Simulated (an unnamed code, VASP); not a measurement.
**NaHF2: VASP beside the unnamed code**

One calculation is typed for both programs; each brings its own data sets. How far apart do they land? The cell is taken from a series of runs on this material, whose earlier steps may have relaxed, scaled, displaced or heated it; both programs get it as it stands.

Method: plane waves, with VASP 6.6.1 beside it; PBEsol, in the unnamed code.

## (1) The structure

Symmetry: R-3m, No. 166, trigonal system. The conventional cell has a = 3.474 Å, b = 3.474 Å, c = 13.750 Å, α = 90.00°, β = 90.00°, γ = 120.00°. Nearest to Na lie 6 F at 2.32 Å. Nearest to H lie 2 F at 1.13 Å. Nearest to F lie 1 H at 1.13 Å and 3 Na at 2.32 Å. Farther neighbours and most contacts between anions are not listed.

Coordinates:

```xyz
4
Lattice="1.7370 1.0029 4.5833 -1.7370 1.0029 4.5833 0.0000 -2.0057 4.5833" Properties=species:S:1:pos:R:3 pbc="T T T"
Na    0.0000    0.0000    0.0000
H     0.0000    0.0000    6.8750
F     0.0000    0.0000    5.7420
F     0.0000    0.0000    8.0080
```

## (2) VASP: dielectric response, PBEsol

The response to a field tests empty states and converges slowly with the mesh.

Lines of VASP's logs that name or quote its potential files are left out.

The input, INCAR:

```
SYSTEM = NaHF2
PREC = Accurate
ENCUT = 520
EDIFF = 1E-08
NELM = 120
ISMEAR = 0
SIGMA = 0.01
LREAL = .FALSE.
ALGO = Normal
GGA = PS
NBANDS = 17
LORBIT = 11
LWAVE = .FALSE.
LCHARG = .FALSE.
ISIF = 2
LEPSILON = .TRUE.
LASPH = .TRUE.
GGA_COMPAT = .FALSE.
KPAR = 2
```

The input, POSCAR:

```
NaHF2
1.0
    1.7370000000      1.0028574176      4.5833333333
   -1.7370000000      1.0028574176      4.5833333333
    0.0000000000     -2.0057148352      4.5833333333
Na H F
1 1 2
Direct
    0.0000000000      0.0000000000      0.0000000000
    0.5000000000      0.5000000000      0.5000000000
    0.4176000000      0.4176000000      0.4176000000
    0.5824000000      0.5824000000      0.5824000000
```

The input, KPOINTS:

```
Automatic mesh
0
Gamma
8 8 8
0 0 0
```

The projector-augmented-wave data sets are Na_pv, H and F (PBE family, release 64).

Launch:

```console
$ mpirun -np 2 vasp_std
```

Numbers of over 12 decimals in the logs are rounded to 6 here.

The log of the run:

```text
[banner, memory and clock lines left out]
running    2 mpi-ranks, on    1 nodes
 distrk:  each k-point on    1 cores,    2 groups
 distr:  one band on    1 cores,    1 groups

 POSCAR found type information on POSCAR NaH F
 POSCAR found :  3 types and       4 ions
|                                                                             |
|               ----> ADVICE to this user running VASP <----                  |
|                                                                             |
|     You enforced a specific xc type in the INCAR file but a different       |
|     [... a line on the potential file left out ...]
|     I HOPE YOU KNOW WHAT YOU ARE DOING!                                     |
|                                                                             |

 LDA part: xc-table for (Slater+PW92), standard interpolation
 POSCAR, INCAR and KPOINTS ok, starting setup
 FFT: planning ... GRIDC
 FFT: planning ... GRID_SOFT
 FFT: planning ... GRID
 WAVECAR not read
 entering main loop
       N       E                     dE             d eps       ncg     rms          rms(c)
DAV:   1     0.192036608413E+03    0.19204E+03   -0.12361E+04  2276   0.144E+03
DAV:   2    -0.576929209145E+01   -0.19781E+03   -0.18959E+03  2547   0.385E+02
DAV:   3    -0.186637857901E+02   -0.12894E+02   -0.12864E+02  2726   0.100E+02
DAV:   4    -0.188272884927E+02   -0.16350E+00   -0.16342E+00  2821   0.119E+01
DAV:   5    -0.188297131124E+02   -0.24246E-02   -0.24245E-02  2735   0.135E+00    0.638E+00
DAV:   6    -0.177000373558E+02    0.11297E+01   -0.37002E+00  2366   0.161E+01    0.221E+00
DAV:   7    -0.176873332660E+02    0.12704E-01   -0.69378E-02  2504   0.233E+00    0.137E+00
DAV:   8    -0.176964154926E+02   -0.90822E-02   -0.35023E-02  2328   0.236E+00    0.165E-01
DAV:   9    -0.176982036637E+02   -0.17882E-02   -0.42079E-03  2526   0.547E-01    0.896E-02
DAV:  10    -0.176991670532E+02   -0.96339E-03   -0.79778E-04  2288   0.320E-01    0.217E-02
DAV:  11    -0.176991715640E+02   -0.45108E-05   -0.54612E-05  3052   0.756E-02    0.121E-02
DAV:  12    -0.176991823633E+02   -0.10799E-04   -0.20661E-05  2291   0.440E-02    0.597E-03
DAV:  13    -0.176991822819E+02    0.81407E-07   -0.26209E-06  2915   0.181E-02    0.130E-03
DAV:  14    -0.176991823338E+02   -0.51880E-07   -0.19938E-07  2299   0.409E-03    0.529E-04
DAV:  15    -0.176991823472E+02   -0.13450E-07   -0.12223E-08  2381   0.157E-03    0.966E-05
DAV:  16    -0.176991823515E+02   -0.42351E-08   -0.39950E-09  1323   0.568E-04
   1 F= -.17699182E+02 E0= -.17699182E+02  d E =-.503531E-28
 Linear response reoptimize wavefunctions to high precision
DAV:   1    -0.176991823521E+02   -0.62937E-09   -0.42081E-10  1463   0.257E-04
DAV:   2    -0.176991823521E+02   -0.18190E-10   -0.49552E-11  1173   0.874E-05
 Linear response G [H, r] |phi>, progress :
  Direction:   1
       N       E                     dE             d eps       ncg     rms
RMM:   1    -0.712017759598E+02   -0.71202E+02   -0.17529E+02  4021   0.120E+02
RMM:   2    -0.716329038984E+02   -0.43113E+00   -0.44987E+00  4059   0.214E+01
RMM:   3    -0.716929264253E+02   -0.60023E-01   -0.31899E-01  4282   0.477E+00
RMM:   4    -0.716947379036E+02   -0.18115E-02   -0.10205E-02  4285   0.773E-01
RMM:   5    -0.716948507579E+02   -0.11285E-03   -0.66964E-04  4441   0.185E-01
RMM:   6    -0.716948560135E+02   -0.52556E-05   -0.34146E-05  4423   0.352E-02
RMM:   7    -0.716948565431E+02   -0.52964E-06   -0.59647E-06  4480   0.975E-03
RMM:   8    -0.716948565597E+02   -0.16573E-07   -0.23595E-06  4277   0.277E-03
RMM:   9    -0.716948565675E+02   -0.78113E-08    0.66881E-06  3723   0.135E-03
RMM:  10    -0.716948565640E+02    0.35595E-08    0.38983E-06  2987   0.881E-04
RMM:  11    -0.716948565688E+02   -0.48215E-08    0.68612E-07  2730   0.723E-04
RMM:  12    -0.716948565673E+02    0.15340E-08    0.38224E-06  2586   0.673E-04
RMM:  13    -0.716948565661E+02    0.11542E-08    0.24975E-06  2522   0.641E-04
RMM:  14    -0.716948565665E+02   -0.37306E-09    0.12245E-05  2442   0.628E-04
RMM:  15    -0.716948565686E+02   -0.20799E-08    0.27219E-06  2376   0.619E-04
 Linear response G [H, r] |phi>, progress :
  Direction:   2
       N       E                     dE             d eps       ncg     rms
RMM:   1    -0.711595664505E+02   -0.71160E+02   -0.14245E+02  3883   0.118E+02
RMM:   2    -0.712504586502E+02   -0.90892E-01   -0.51003E+00  4010   0.224E+01
RMM:   3    -0.713054974118E+02   -0.55039E-01   -0.36154E-01  4303   0.527E+00
RMM:   4    -0.713081538230E+02   -0.26564E-02   -0.16605E-02  4290   0.923E-01
RMM:   5    -0.713083066898E+02   -0.15287E-03   -0.65895E-04  4456   0.193E-01
RMM:   6    -0.713083118134E+02   -0.51236E-05   -0.27217E-05  4401   0.341E-02
RMM:   7    -0.713083122734E+02   -0.46003E-06   -0.45505E-06  4502   0.967E-03
RMM:   8    -0.713083122781E+02   -0.46596E-08    0.38951E-06  4336   0.280E-03
RMM:   9    -0.713083122788E+02   -0.73479E-09    0.27852E-06  3716   0.132E-03
RMM:  10    -0.713083122841E+02   -0.52326E-08    0.65646E-06  3039   0.937E-04
RMM:  11    -0.713083122854E+02   -0.12805E-08    0.87726E-06  2745   0.774E-04
RMM:  12    -0.713083122802E+02    0.51925E-08    0.58028E-06  2617   0.757E-04
RMM:  13    -0.713083122873E+02   -0.70883E-08    0.41522E-06  2569   0.713E-04
[...]
RMM:  12    -0.710937341084E+02    0.97501E-08    0.10805E-05  2608   0.766E-04
RMM:  13    -0.710937341193E+02   -0.10842E-07    0.34258E-06  2496   0.760E-04
 Linear response to external field (no local field effect), progress :
  Direction:   1
       N       E                     dE             d eps       ncg     rms          rms(c)
RMM:   1    -0.877031864229E-01   -0.87703E-01   -0.14754E-01  3128   0.319E+00
RMM:   2    -0.934769599512E-01   -0.57738E-02   -0.43636E-03  4179   0.485E-01
RMM:   3    -0.934885475752E-01   -0.11588E-04   -0.14712E-04  4332   0.111E-01
RMM:   4    -0.934893857431E-01   -0.83817E-06   -0.52134E-06  4365   0.193E-02
RMM:   5    -0.934894440311E-01   -0.58288E-07   -0.19697E-07  4364   0.376E-03
RMM:   6    -0.934894474527E-01   -0.34216E-08   -0.17815E-08  4296   0.955E-04
 change of polarisation eV/A/(eV/A) component  1 :     0.187    -0.021    -0.003
 dielectric tensor                  component  1 :     1.706    -0.081    -0.010
 Linear response to external field (no local field effect), progress :
  Direction:   2
       N       E                     dE             d eps       ncg     rms          rms(c)
RMM:   1    -0.854681486483E-01   -0.85468E-01   -0.13887E-01  3185   0.310E+00
RMM:   2    -0.907149962841E-01   -0.52468E-02   -0.40567E-03  4174   0.475E-01
RMM:   3    -0.907215918564E-01   -0.65956E-05   -0.16908E-04  4394   0.119E-01
RMM:   4    -0.907223348058E-01   -0.74295E-06   -0.50472E-06  4402   0.181E-02
RMM:   5    -0.907223748193E-01   -0.40014E-07   -0.14536E-07  4398   0.316E-03
RMM:   6    -0.907223762541E-01   -0.14348E-08   -0.90884E-09  4379   0.791E-04
 change of polarisation eV/A/(eV/A) component  2 :    -0.021     0.181    -0.010
 dielectric tensor                  component  2 :    -0.081     1.685    -0.038
 Linear response to external field (no local field effect), progress :
  Direction:   3
       N       E                     dE             d eps       ncg     rms          rms(c)
RMM:   1    -0.117628594840E+00   -0.11763E+00   -0.30420E-01  3170   0.334E+00
RMM:   2    -0.118846701790E+00   -0.12181E-02   -0.35883E-03  4020   0.469E-01
RMM:   3    -0.118855063135E+00   -0.83613E-05   -0.15839E-04  4266   0.107E-01
RMM:   4    -0.118855921888E+00   -0.85875E-06   -0.53850E-06  4395   0.191E-02
RMM:   5    -0.118855957765E+00   -0.35878E-07   -0.14858E-07  4333   0.308E-03
RMM:   6    -0.118855958876E+00   -0.11108E-08   -0.67774E-09  4319   0.649E-04
 change of polarisation eV/A/(eV/A) component  3 :    -0.003    -0.010     0.238
 dielectric tensor                  component  3 :    -0.010    -0.038     1.898
 Linear response to external field, progress :
  Direction:   1
       N       E                     dE             d eps       ncg     rms          rms(c)
RMM:   1    -0.865696428435E-01   -0.86570E-01   -0.14304E-01  7263   0.317E+00
RMM:   2    -0.920955241955E-01   -0.55259E-02   -0.41987E-03  9597   0.487E-01    0.454E-01
RMM:   3    -0.896933786285E-01    0.24021E-02   -0.23652E-03  9417   0.339E-01    0.269E-01
RMM:   4    -0.954414832629E-01   -0.57481E-02   -0.45233E-03  9147   0.492E-01    0.380E-02
RMM:   5    -0.971034308184E-01   -0.16619E-02   -0.10247E-04  9660   0.101E-01    0.477E-03
RMM:   6    -0.970844682553E-01    0.18963E-04   -0.56816E-06  9902   0.238E-02    0.198E-03
RMM:   7    -0.971157672194E-01   -0.31299E-04   -0.30933E-07  9640   0.465E-03    0.446E-04
RMM:   8    -0.971174082965E-01   -0.16411E-05   -0.28513E-08 10248   0.134E-03    0.104E-04
RMM:   9    -0.971171263918E-01    0.28190E-06   -0.30659E-09  9628   0.375E-04    0.509E-05
RMM:  10    -0.971168248778E-01    0.30151E-06    0.32525E-09  8506   0.124E-04    0.423E-06
 change of polarisation eV/A/(eV/A) component  1 :     0.174    -0.006    -0.006
 dielectric tensor                  component  1 :     1.658    -0.022    -0.024
 Linear response to external field, progress :
  Direction:   2
       N       E                     dE             d eps       ncg     rms          rms(c)
RMM:   1    -0.866068532024E-01   -0.86607E-01   -0.14341E-01  7317   0.315E+00
RMM:   2    -0.920960828237E-01   -0.54892E-02   -0.42110E-03  9645   0.480E-01    0.454E-01
RMM:   3    -0.896897875570E-01    0.24063E-02   -0.23095E-03  9356   0.338E-01    0.269E-01
RMM:   4    -0.954413454184E-01   -0.57516E-02   -0.44849E-03  9113   0.494E-01    0.380E-02
RMM:   5    -0.971084656045E-01   -0.16671E-02   -0.10422E-04  9743   0.102E-01    0.447E-03
RMM:   6    -0.970858643550E-01    0.22601E-04   -0.56171E-06  9966   0.236E-02    0.199E-03
RMM:   7    -0.971165640724E-01   -0.30700E-04   -0.34110E-07  9708   0.486E-03    0.461E-04
RMM:   8    -0.971175429147E-01   -0.97884E-06   -0.32522E-08 10311   0.138E-03    0.106E-04
RMM:   9    -0.971171586757E-01    0.38424E-06   -0.32833E-09  9609   0.325E-04    0.388E-05
RMM:  10    -0.971168195661E-01    0.33911E-06   -0.68825E-09  8218   0.137E-04    0.450E-06
 change of polarisation eV/A/(eV/A) component  2 :    -0.006     0.174     0.000
 dielectric tensor                  component  2 :    -0.022     1.658     0.000
 Linear response to external field, progress :
  Direction:   3
       N       E                     dE             d eps       ncg     rms          rms(c)
RMM:   1    -0.117628594840E+00   -0.11763E+00   -0.30420E-01  3170   0.334E+00
RMM:   2    -0.118846658814E+00   -0.12181E-02   -0.35877E-03  4019   0.469E-01    0.672E-01
RMM:   3    -0.114242465496E+00    0.46042E-02   -0.81149E-03  4148   0.699E-01    0.344E-01
RMM:   4    -0.116414852179E+00   -0.21724E-02   -0.54328E-04  4240   0.259E-01    0.178E-01
RMM:   5    -0.121563285456E+00   -0.51484E-02   -0.72897E-04  4082   0.248E-01    0.212E-02
RMM:   6    -0.121966083018E+00   -0.40280E-03   -0.29016E-05  4308   0.573E-02    0.892E-03
RMM:   7    -0.122097220064E+00   -0.13114E-03   -0.17223E-06  3958   0.156E-02    0.129E-03
RMM:   8    -0.122100702717E+00   -0.34827E-05   -0.27090E-07  4213   0.541E-03    0.495E-04
RMM:   9    -0.122099528442E+00    0.11743E-05    0.14127E-08  4312   0.137E-03    0.175E-04
RMM:  10    -0.122097621649E+00    0.19068E-05    0.28089E-08  4067   0.497E-04    0.712E-05
RMM:  11    -0.122098278179E+00   -0.65653E-06    0.30709E-08  3772   0.148E-04    0.127E-05
RMM:  12    -0.122098258085E+00    0.20094E-07    0.31779E-08  2567   0.660E-05    0.336E-06
 change of polarisation eV/A/(eV/A) component  3 :    -0.002    -0.010     0.224
 dielectric tensor                  component  3 :    -0.009    -0.037     1.846
 Born effective charges drift removed
```

From OUTCAR (step 2):

```text
ion  position               nearest neighbor table
   1  0.000  0.000  0.000-   4 2.32   4 2.32   3 2.32   3 2.32   4 2.32   3 2.32
   2  0.500  0.500  0.500-   3 1.13   4 1.13
   3  0.418  0.418  0.418-   2 1.13   1 2.32   1 2.32   1 2.32
   4  0.582  0.582  0.582-   2 1.13   1 2.32   1 2.32   1 2.32

  LATTYP: Found a trigonal (rhomboedric) cell.
 ALAT       =     5.0029827547
 COS(alpha) =     0.7589142057

 Subroutine GETGRP returns: Found 12 space group operations
 (whereof 12 operations were pure point group operations)

The static configuration has the point symmetry D_3d.

 Found     65 irreducible k-points:

   k-points           NKPTS =     65   k-points in BZ     NKDIM =     65   number of bands    NBANDS=     17

   dimension x,y,z NGX =    40 NGY =   40 NGZ =   40
   dimension x,y,z NGXF=    80 NGYF=   80 NGZF=   80

   ENCUT  =  520.0 eV  38.22 Ry    6.18 a.u.   9.30  9.30  9.30*2*pi/ulx,y,z

   NELECT =      22.0000    total number of electrons

 k-points in reciprocal lattice and weights: Automatic mesh
   0.00000000  0.00000000  0.00000000       0.002
   0.12500000 -0.00000000  0.00000000       0.012
   0.25000000 -0.00000000  0.00000000       0.012
   0.37500000  0.00000000  0.00000000       0.012
   0.50000000 -0.00000000  0.00000000       0.006
   0.12500000  0.12500000  0.00000000       0.012
   0.25000000  0.12500000  0.00000000       0.023
   0.37500000  0.12500000 -0.00000000       0.023
   0.50000000  0.12500000 -0.00000000       0.023
[...]
-0.37500000  0.50000000  0.37500000       0.012
   0.50000000  0.50000000  0.50000000       0.002

 average (electrostatic) potential at core
       1 -47.9476       2 -38.1029       3 -79.5515       4 -79.5515

  Total       -0.0951751     -0.0951751      0.6191012      0.0000000     -0.0000000     -0.0000000
  in kB       -3.1831890     -3.1831890     20.7062051      0.0000000     -0.0000000     -0.0000000
  external PRESSURE =       4.7799424 kB  Pullay stress =       0.0000000 kB

  energy-cutoff  :      520.00
  volume of cell :       47.90
      direct lattice vectors                 reciprocal lattice vectors
     1.737000000  1.002857418  4.583333333     0.287852619  0.166191787  0.072727273
    -1.737000000  1.002857418  4.583333333    -0.287852619  0.166191787  0.072727273
     0.000000000 -2.005714835  4.583333333     0.000000000 -0.332383575  0.072727273

 POSITION                                       TOTAL-FORCE (eV/Angst)
 -----------------------------------------------------------------------------------
      0.00000      0.00000      0.00000        -0.000000      0.000000     -0.000000
      0.00000      0.00000      6.87500         0.000000      0.000000     -0.000000
      0.00000      0.00000      5.74200        -0.000000     -0.000000     -0.343892
      0.00000      0.00000      8.00800        -0.000000     -0.000000      0.343892
 -----------------------------------------------------------------------------------
    total drift:                               -0.000000      0.000000     -0.000000

 MACROSCOPIC STATIC DIELECTRIC TENSOR (including local field effects in DFT)
 ------------------------------------------------------
           1.658248     0.000000     0.000000
           0.000000     1.658248     0.000000
           0.000000    -0.000000     1.846217
 ------------------------------------------------------

 PIEZOELECTRIC TENSOR (including local field effects)  for field in x, y, z        (C/m^2)
          XX          YY          ZZ          XY          YZ          ZX
  --------------------------------------------------------------------------------
  x     0.00000     0.00000     0.00000     0.00000     0.00000     0.00000
  y     0.00000     0.00000     0.00000     0.00000     0.00000     0.00000
  z     0.00000     0.00000     0.00000     0.00000     0.00000     0.00000

 BORN EFFECTIVE CHARGES (including local field effects) (in |e|, cummulative output)
 ---------------------------------------------------------------------------------
 ion    1
    1     1.03634     0.00000     0.00000
    2     0.00000     1.03634     0.00000
    3     0.00000     0.00000     1.03051
 ion    2
    1     0.33669     0.00000     0.00000
    2     0.00000     0.33669     0.00000
    3     0.00000     0.00000     1.96307
 ion    3
    1    -0.68651     0.00000     0.00000
    2     0.00000    -0.68651     0.00000
    3     0.00000     0.00000    -1.49679
 ion    4
    1    -0.68651     0.00000    -0.00000
    2     0.00000    -0.68651     0.00000
    3     0.00000     0.00000    -1.49679
```

Energies printed during the response cycles are not total energies of the cell. The PAW data sets were made with PBE, which is usual practice but a small mismatch for other functionals.

[end of part 1 of 2]

[Lines on the potential files, build, host, timing and source positions are cut from VASP's logs without a mark.]

[Logs are printed without paths, hosts, clocks, repeated set-up lines and the standing remarks that a program may print on its own settings, such as how far it seeks lower states.]

[Hosts, paths, dates, database ids (printed as entryN), source tags and the programs' standing remarks are cut or masked in the printed files.]

[VASP runs that did not converge can be left out without a line of their own.]
